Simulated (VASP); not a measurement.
# Nickel with LDA: from relaxation to properties

How well does LDA reproduce what experiment finds for Nickel? The cell is relaxed first, and properties follow on it. The steps: magnetic order: ferromagnetic, magnetic order: antiferromagnetic, q = (0, 0, 1/2), magnetic order: antiferromagnetic, q = (1/2, 1/2, 0), the orders side by side, relaxing cell and atoms (LDA), second relaxation, single point with fields (LDA), bands along the symmetry lines (LDA), total and projected DOS (LDA), core-level energies (LDA) and electric field gradients (LDA). Left out of this account: 1 further run (phonons: it ended without a result to show). The start is a cell from a database of measured crystal structures.

Program: VASP 6.6.1. Level of theory: LDA, spin-polarised from a ferromagnetic start (one magnetic atom a cell); plane waves and PAW (Ni), in the first sound run; inputs show where later runs differ. Results are calculated unless marked as measured.

**Measured values to reproduce.**

“Abiotic ammonium formation in the presence of Ni-Fe metals and alloys and its implications for the Hadean nitrogen cycle” (2008, pmc:2430951) reports for Ni, fcc, by powder XRD, LeBail refinement (commercial nickel metal powder): lattice constant a (cubic cell parameter a) 3.523 ± 0.001 Å [commercial metal powder; measurement temperature not stated].

### Step 1. The starting structure

It takes space group Fm-3m (No. 225, cubic). The conventional cell has a = 3.524 Å, b = 3.524 Å, c = 3.524 Å, α = 90.00°, β = 90.00°, γ = 90.00°. Nearest to Ni lie 12 Ni at 2.49 Å.

Coordinates:

```xyz
1
Lattice="0.0000 1.7619 1.7619 1.7619 0.0000 1.7619 1.7619 1.7619 0.0000" Properties=species:S:1:pos:R:3 pbc="T T T"
Ni    0.0000    0.0000    0.0000
```

### Step 2. Magnetic order: ferromagnetic

The properties of a magnet depend on its order, so a few collinear patterns are compared first on the cell as listed, beginning with all moments parallel. LDA, the lowest rung, knows the local density alone.

INCAR reads:

```
SYSTEM = Ni
PREC = Accurate
ENCUT = 400
EDIFF = 1E-06
NELM = 100
ISMEAR = 1
SIGMA = 0.2
LREAL = .FALSE.
ALGO = Normal
GGA = CA
NBANDS = 12
ISPIN = 2
MAGMOM = 1
LASPH = .TRUE.
LMAXMIX = 4
LORBIT = 11
LWAVE = .FALSE.
LCHARG = .FALSE.
KPAR = 4
ISIF = 2
```

POSCAR reads:

```
Ni
1.0
    0.0000000000      1.7619350000      1.7619350000
    1.7619350000      0.0000000000      1.7619350000
    1.7619350000      1.7619350000      0.0000000000
Ni
1
Direct
    0.0000000000      0.0000000000      0.0000000000
```

KPOINTS reads:

```
Automatic mesh
0
Gamma
11 11 11
0 0 0
```

Potentials, in the order of the species: Ni (LDA family, release 64).

Run with:

```bash
$ mpirun -np 4 vasp_std
```

What it wrote:

```text
[banner, memory and clock lines left out]
running    4 mpi-ranks, on    1 nodes
 distrk:  each k-point on    1 cores,    4 groups
 distr:  one band on    1 cores,    1 groups

 POSCAR found type information on POSCAR Ni
 POSCAR found :  1 types and       1 ions
 LDA part: xc-table for (Slater(with rela. corr.)+CA(PZ))
 , standard interpolation
 POSCAR, INCAR and KPOINTS ok, starting setup
 FFT: planning ... GRIDC
 FFT: planning ... GRID_SOFT
 FFT: planning ... GRID
 WAVECAR not read
 entering main loop
       N       E                     dE             d eps       ncg     rms          rms(c)
DAV:   1     0.238169614793E+02    0.23817E+02   -0.38647E+03  2900   0.884E+02
DAV:   2    -0.678317903119E+01   -0.30600E+02   -0.28796E+02  2872   0.151E+02
DAV:   3    -0.762885953487E+01   -0.84568E+00   -0.83700E+00  3128   0.281E+01
DAV:   4    -0.763535506438E+01   -0.64955E-02   -0.64946E-02  3088   0.214E+00
DAV:   5    -0.763548293559E+01   -0.12787E-03   -0.12787E-03  3172   0.286E-01    0.101E+01
DAV:   6    -0.694874868551E+01    0.68673E+00   -0.16169E+01  3400   0.536E+01    0.642E+00
DAV:   7    -0.654986922111E+01    0.39888E+00   -0.30225E+00  3316   0.214E+01    0.178E+00
DAV:   8    -0.653195550694E+01    0.17914E-01   -0.20764E-02  3772   0.121E+00    0.895E-01
DAV:   9    -0.652903563544E+01    0.29199E-02   -0.16333E-03  4000   0.282E-01    0.258E-01
DAV:  10    -0.652813537832E+01    0.90026E-03   -0.90501E-04  4024   0.188E-01    0.405E-02
DAV:  11    -0.652812969274E+01    0.56856E-05   -0.13274E-05  3416   0.303E-02    0.243E-02
DAV:  12    -0.652813077649E+01   -0.10838E-05   -0.21497E-06  1848   0.988E-03    0.425E-03
DAV:  13    -0.652813076350E+01    0.12988E-07   -0.40647E-07  1504   0.430E-03
   1 F= -.65281308E+01 E0= -.65275482E+01  d E =-.174769E-02  mag=     0.5711
```

The job ended after 2 s (4 MPI ranks of Intel Xeon 6975P-C (Granite Rapids), shared host; peak memory 0.44 GiB; 4.8 s of CPU time).

The logs omit lines about the potential files and the build; timing stands in the text.

From OUTCAR (step 2):

```text
ion  position               nearest neighbor table
   1  0.000  0.000  0.000-

  LATTYP: Found a face centered cubic cell.
 ALAT       =     3.5238700000

 Subroutine GETGRP returns: Found 48 space group operations
 (whereof 48 operations were pure point group operations)

The static configuration has the point symmetry O_h .

 Found     56 irreducible k-points:

   k-points           NKPTS =     56   k-points in BZ     NKDIM =     56   number of bands    NBANDS=     12

   dimension x,y,z NGX =    16 NGY =   16 NGZ =   16
   dimension x,y,z NGXF=    32 NGYF=   32 NGZF=   32

   ENCUT  =  400.0 eV  29.40 Ry    5.42 a.u.   4.06  4.06  4.06*2*pi/ulx,y,z

   NELECT =      10.0000    total number of electrons

 k-points in reciprocal lattice and weights: Automatic mesh
   0.00000000  0.00000000  0.00000000       0.001
   0.09090909  0.00000000  0.00000000       0.006
   0.18181818  0.00000000  0.00000000       0.006
   0.27272727  0.00000000  0.00000000       0.006
   0.36363636  0.00000000  0.00000000       0.006
   0.45454545  0.00000000  0.00000000       0.006
   0.09090909  0.09090909  0.00000000       0.005
   0.18181818  0.09090909  0.00000000       0.018
   0.27272727  0.09090909  0.00000000       0.018
[...]
-0.36363636  0.45454545  0.18181818       0.018
  -0.27272727  0.45454545  0.18181818       0.018

 average (electrostatic) potential at core
       1 -82.1181

 E-fermi :   8.9349

 spin component 1
 k-point     1 :       0.0000    0.0000    0.0000
  band No.  band energies     occupation
    ...
      2       6.6287      1.00000
      3       6.6287      1.00000
      4       6.6287      1.00000
      5       7.7705      1.00000
      6       7.7705      1.00000
      7      32.6947      0.00000
      8      36.3989      0.00000
      9      36.3989      0.00000
     10      36.3989      0.00000
     11      39.3497      0.00000
    ...

 k-point     2 :       0.0909    0.0000    0.0000
  band No.  band energies     occupation
    ...
      2       6.5482      1.00000
      3       6.6979      1.00000
      4       6.6979      1.00000
      5       7.7431      1.00000
      6       7.7431      1.00000
      7      31.2662      0.00000
      8      34.0291      0.00000
      9      35.7406      0.00000
     10      35.7406      0.00000
     11      40.3573      0.00000
    ...

 k-point     3 :       0.1818    0.0000    0.0000
  band No.  band energies     occupation
    ...
      2       6.3720      1.00000
      3       6.8269      1.00000
      4       6.8269      1.00000
      5       7.7351      1.00000
      6       7.7351      1.00000
      7      26.8065      0.00000
      8      33.3382      0.00000
      9      34.7893      0.00000
     10      34.7893      0.00000
     11      40.5858      0.00000
    ...

 k-point     4 :       0.2727    0.0000    0.0000
  band No.  band energies     occupation
    ...
      2       6.3269      1.00000
      3       6.8330      1.00000
      4       6.8330      1.00000
      5       7.9108      1.00000
      6       7.9108      1.00000
      7      22.2405      0.00000
      8      32.5933      0.00000
      9      34.0768      0.00000
     10      34.0768      0.00000
     11      39.3299      0.00000
    ...

 k-point     5 :       0.3636    0.0000    0.0000
  band No.  band energies     occupation
    ...
      2       6.7253      1.00000
      3       6.7253      1.00000
      4       6.9515      1.00000
      5       8.2108      1.00000
      6       8.2108      1.00000
      7      18.1597      0.00000
      8      31.7812      0.00000
      9      33.6387      0.00000
     10      33.6387      0.00000
     11      37.5486      0.00000
    ...

 k-point     6 :       0.4545    0.0000    0.0000
  band No.  band energies     occupation
    ...
      2       6.6386      1.00000
      3       6.6386      1.00000
      4       8.3707      1.00025
      5       8.4239      1.00090
      6       8.4239      1.00090
      7      15.1519      0.00000
      8      31.2833      0.00000
      9      33.4392      0.00000
     10      33.4392      0.00000
     11      36.5624      0.00000
    ...

  Total       -1.2736933     -1.2736933     -1.2736933     -0.0000000     -0.0000000     -0.0000000
  in kB     -186.5416516   -186.5416516   -186.5416516     -0.0000000     -0.0000000     -0.0000000
  external PRESSURE =    -186.5416516 kB  Pullay stress =       0.0000000 kB

  energy-cutoff  :      400.00
  volume of cell :       10.94
      direct lattice vectors                 reciprocal lattice vectors
     0.000000000  1.761935000  1.761935000    -0.283778914  0.283778914  0.283778914
     1.761935000  0.000000000  1.761935000     0.283778914 -0.283778914  0.283778914
     1.761935000  1.761935000  0.000000000     0.283778914  0.283778914 -0.283778914

 POSITION                                       TOTAL-FORCE (eV/Angst)
 -----------------------------------------------------------------------------------
      0.00000      0.00000      0.00000         0.000000      0.000000      0.000000
 -----------------------------------------------------------------------------------
    total drift:                                0.000000      0.000000     -0.000000

  FREE ENERGIE OF THE ION-ELECTRON SYSTEM (eV)
  ---------------------------------------------------
  free  energy   TOTEN  =        -6.5281307635 eV

  energy  without entropy=       -6.5263830770  energy(sigma->0) =       -6.52754820

 total charge
# of ion       s       p       d       tot
------------------------------------------
    1        0.496   0.491   8.320   9.308

 magnetization (x)
# of ion       s       p       d       tot
------------------------------------------
    1       -0.006  -0.020   0.604   0.578

[... 6 further parts left out ...]
```

The k-mesh is coarse for a metal. At this level the cell is under a tension of 18.7 GPa, so at these settings it is away from equilibrium.

Numbers from this step:

```
SCF cycles                                        : 13
electrons                                         : 10
bands                                             : 12
irreducible k-points                              : 56
symmetry operations                               : 48
free energy (TOTEN)                               : -6.528 eV
energy at zero smearing                           : -6.528 eV
Fermi energy                                      : 8.935 eV
pressure                                          : -18.65 GPa
moment of the cell, from the last line of the log : 0.5711 μB
metallic                                          : yes
```

Spin moment in the PAW sphere by atom:

```csv
atom,spin moment in the PAW sphere (μB)
Ni1,0.578
```

The run ends ferromagnetic with a largest moment of 0.58 μB, and the mesh shows no gap.

### Step 3. Magnetic order: antiferromagnetic, q = (0, 0, 1/2)

This step: LDA, spin-polarised from an antiferromagnetic start; plane waves and PAW (Ni) (VASP 6.6.1).

System of this step: Nickel. Symmetry: Fm-3m, No. 225, cubic system. Conventional cell: a = 3.524 Å, b = 3.524 Å, c = 3.524 Å, α = 90.00°, β = 90.00°, γ = 90.00°. Ni has 12 Ni at 2.49 Å nearest.

Next, a pattern with opposite moments, which needs a doubled cell; q is given in the reciprocal vectors of the primitive cell.

Changes to INCAR since step 2:

```diff
@@ -10,5 +10,5 @@
 GGA = CA
-NBANDS = 12
+NBANDS = 17
 ISPIN = 2
-MAGMOM = 1
+MAGMOM = 1 -1
 LASPH = .TRUE.
```

POSCAR reads:

```
Ni
1.0
    0.0000000000      1.7619350000      1.7619350000
    1.7619350000      0.0000000000      1.7619350000
    3.5238700000      3.5238700000      0.0000000000
Ni
2
Direct
    0.0000000000      0.0000000000      0.0000000000
    0.0000000000      0.0000000000      0.5000000000
```

KPOINTS is that of step 2.

Run with:

```bash
$ mpirun -np 4 vasp_std
```

What it wrote:

```text
[banner, memory and clock lines left out]
running    4 mpi-ranks, on    1 nodes
 distrk:  each k-point on    1 cores,    4 groups
 distr:  one band on    1 cores,    1 groups

 POSCAR found type information on POSCAR Ni
 POSCAR found :  1 types and       2 ions
 LDA part: xc-table for (Slater(with rela. corr.)+CA(PZ))
 , standard interpolation
 POSCAR, INCAR and KPOINTS ok, starting setup
 FFT: planning ... GRIDC
 FFT: planning ... GRID_SOFT
 FFT: planning ... GRID
 WAVECAR not read
 entering main loop
       N       E                     dE             d eps       ncg     rms          rms(c)
DAV:   1     0.739002469415E+02    0.73900E+02   -0.78677E+03 10736   0.138E+03
DAV:   2    -0.125936073338E+02   -0.86494E+02   -0.81158E+02 10025   0.231E+02
DAV:   3    -0.151235436690E+02   -0.25299E+01   -0.24760E+01 11319   0.524E+01
DAV:   4    -0.151567926628E+02   -0.33249E-01   -0.33234E-01 12655   0.502E+00
DAV:   5    -0.151575005476E+02   -0.70788E-03   -0.70785E-03 11525   0.643E-01    0.144E+01
DAV:   6    -0.137778456415E+02    0.13797E+01   -0.12377E+01 10285   0.759E+01    0.910E+00
DAV:   7    -0.129985415659E+02    0.77930E+00   -0.28113E+00 10405   0.325E+01    0.254E+00
DAV:   8    -0.129696958729E+02    0.28846E-01   -0.46839E-02 14969   0.373E+00    0.103E+00
DAV:   9    -0.129657679261E+02    0.39279E-02   -0.60452E-03 15147   0.134E+00    0.404E-01
DAV:  10    -0.129649919489E+02    0.77598E-03   -0.46908E-03 16732   0.137E+00    0.152E-01
DAV:  11    -0.129650917734E+02   -0.99824E-04   -0.30904E-04 14769   0.206E-01    0.132E-01
DAV:  12    -0.129654232884E+02   -0.33152E-03   -0.27999E-03 13555   0.964E-01    0.938E-02
DAV:  13    -0.129655689989E+02   -0.14571E-03   -0.13963E-03 14889   0.652E-01    0.541E-02
DAV:  14    -0.129656134417E+02   -0.44443E-04   -0.10717E-03 17139   0.517E-01    0.389E-02
DAV:  15    -0.129656792618E+02   -0.65820E-04   -0.24493E-03 13412   0.789E-01    0.251E-02
DAV:  16    -0.129657102718E+02   -0.31010E-04   -0.13271E-03 16387   0.526E-01    0.152E-02
DAV:  17    -0.129657234588E+02   -0.13187E-04   -0.75238E-04 17198   0.382E-01    0.807E-03
DAV:  18    -0.129657282998E+02   -0.48409E-05   -0.39993E-04 16206   0.273E-01    0.592E-03
DAV:  19    -0.129657296301E+02   -0.13303E-05   -0.32119E-04 15879   0.241E-01    0.324E-03
DAV:  20    -0.129657300240E+02   -0.39391E-06   -0.24833E-05 11770   0.730E-02    0.135E-03
DAV:  21    -0.129657301187E+02   -0.94646E-07   -0.50561E-06  5132   0.322E-02
   1 F= -.12965730E+02 E0= -.12955581E+02  d E =-.304471E-01  mag=     0.0000
```

It took 14 s on 4 MPI ranks; peak memory 0.61 GiB.

From OUTCAR (step 3):

```text
  LATTYP: Found a trigonal (rhomboedric) cell.
 ALAT       =     4.3158417100
 COS(alpha) =     0.8333333333

 Subroutine GETGRP returns: Found 12 space group operations
 (whereof 12 operations were pure point group operations)

The static configuration has the point symmetry D_3d.

 Found    146 irreducible k-points:

   k-points           NKPTS =    146   k-points in BZ     NKDIM =    146   number of bands    NBANDS=     17

   dimension x,y,z NGX =    16 NGY =   16 NGZ =   36
   dimension x,y,z NGXF=    32 NGYF=   32 NGZF=   72

   ENCUT  =  400.0 eV  29.40 Ry    5.42 a.u.   4.06  4.06  8.13*2*pi/ulx,y,z

   NELECT =      20.0000    total number of electrons

 E-fermi :   8.7706

 spin component 1
 k-point     1 :       0.0000    0.0000    0.0000
  band No.  band energies     occupation
    ...
      8       8.0487      1.00000
      9       8.0487      1.00000
     10       8.7154      0.72399
     11       8.7689      0.50704
     12       8.7689      0.50703
     13      14.8108      0.00000
     14      31.1982      0.00000
     15      32.6789      0.00000
     16      33.4657      0.00000
     17      33.4657      0.00000

 k-point     2 :       0.0909    0.0000    0.0000
  band No.  band energies     occupation
    ...
      6       6.9962      1.00000
      7       7.0284      1.00000
      8       7.5895      1.00000
      9       8.0206      1.00000
     10       8.0208      1.00000
     11       8.7770      0.47278
     12       9.9828     -0.00000
     13      15.1104      0.00000
     14      29.5845      0.00000
     15      31.2947      0.00000
    ...

 k-point     3 :       0.1818    0.0000    0.0000
  band No.  band energies     occupation
    ...
      6       7.1232      1.00000
      7       7.1234      1.00000
      8       7.3932      1.00000
      9       8.0152      1.00000
     10       8.0161      1.00000
     11       8.7986      0.38265
     12      10.9752     -0.00000
     13      16.1494      0.00000
     14      26.1153      0.00000
     15      26.8709      0.00000
    ...

 k-point     4 :       0.2727    0.0000    0.0000
  band No.  band energies     occupation
    ...
      6       7.1177      1.00000
      7       7.1187      1.00000
      8       7.9119      1.00000
      9       8.2044      1.00023
     10       8.2061      1.00024
     11       8.8290      0.26401
     12      11.4941     -0.00000
     13      18.0520      0.00000
     14      22.3269      0.00000
     15      22.7861      0.00000
    ...

  Total       -2.6264157     -2.6264157     -2.6264157     -0.0117628      0.0117628      0.0117628
  in kB     -192.3288410   -192.3288410   -192.3288410     -0.8613742      0.8613742      0.8613742
  external PRESSURE =    -192.3288410 kB  Pullay stress =       0.0000000 kB

  energy-cutoff  :      400.00
  volume of cell :       21.88
      direct lattice vectors                 reciprocal lattice vectors
     0.000000000  1.761935000  1.761935000    -0.283778914  0.283778914  0.283778914
     1.761935000  0.000000000  1.761935000     0.283778914 -0.283778914  0.283778914
     3.523870000  3.523870000  0.000000000     0.141889457  0.141889457 -0.141889457

 POSITION                                       TOTAL-FORCE (eV/Angst)
 -----------------------------------------------------------------------------------
      0.00000      0.00000      0.00000         0.000000      0.000000      0.000000
      1.76194      1.76194      0.00000        -0.000000      0.000000     -0.000000
 -----------------------------------------------------------------------------------
    total drift:                                0.000000      0.000000     -0.000000

  FREE ENERGIE OF THE ION-ELECTRON SYSTEM (eV)
  ---------------------------------------------------
  free  energy   TOTEN  =       -12.9657301187 eV

  energy  without entropy=      -12.9352829715  energy(sigma->0) =      -12.95558107

 total charge
# of ion       s       p       d       tot
------------------------------------------
    1        0.495   0.489   8.325   9.309
    2        0.495   0.489   8.325   9.309
--------------------------------------------------
tot          0.990   0.978  16.650  18.617

 magnetization (x)
# of ion       s       p       d       tot
------------------------------------------
    1       -0.000   0.000   0.002   0.002
    2        0.000  -0.000  -0.002  -0.002
--------------------------------------------------
tot          0.000   0.000   0.000   0.000

[... 6 further parts left out ...]
```

At this level the cell is under a tension of 19.2 GPa, so at these settings it is away from equilibrium.

This step gave:

* SCF cycles: 21
* electrons: 20
* bands: 17
* irreducible k-points: 146
* symmetry operations: 12
* free energy (TOTEN): -12.97 eV
* energy at zero smearing: -12.96 eV
* Fermi energy: 8.771 eV
* pressure: -19.23 GPa

Spin moment in the PAW sphere by atom:

```csv
atom,spin moment in the PAW sphere (μB)
Ni1,0.0020
Ni2,-0.0020
```

The energy lies +49.8 meV an atom from the first pattern. The moments fall under 0.1 μB, and the mesh shows no gap.

(Continued in part 2 of 5.)

[Lines on the potential files, build, host, timing and source positions are cut from VASP's logs without a mark.]

[Logs are printed without paths, hosts, clocks, repeated set-up lines and the standing remarks that a program may print on its own settings, such as how far it seeks lower states.]

[Hosts, paths, dates, database ids (printed as entryN), source tags and the programs' standing remarks are cut or masked in the printed files.]

[A measured line is paired with the nearest computed mode of its activity, which favours agreement.]

[In band tables of VASP the shares of atoms and orbitals are scaled to a sum of 1 inside the atoms' spheres.]
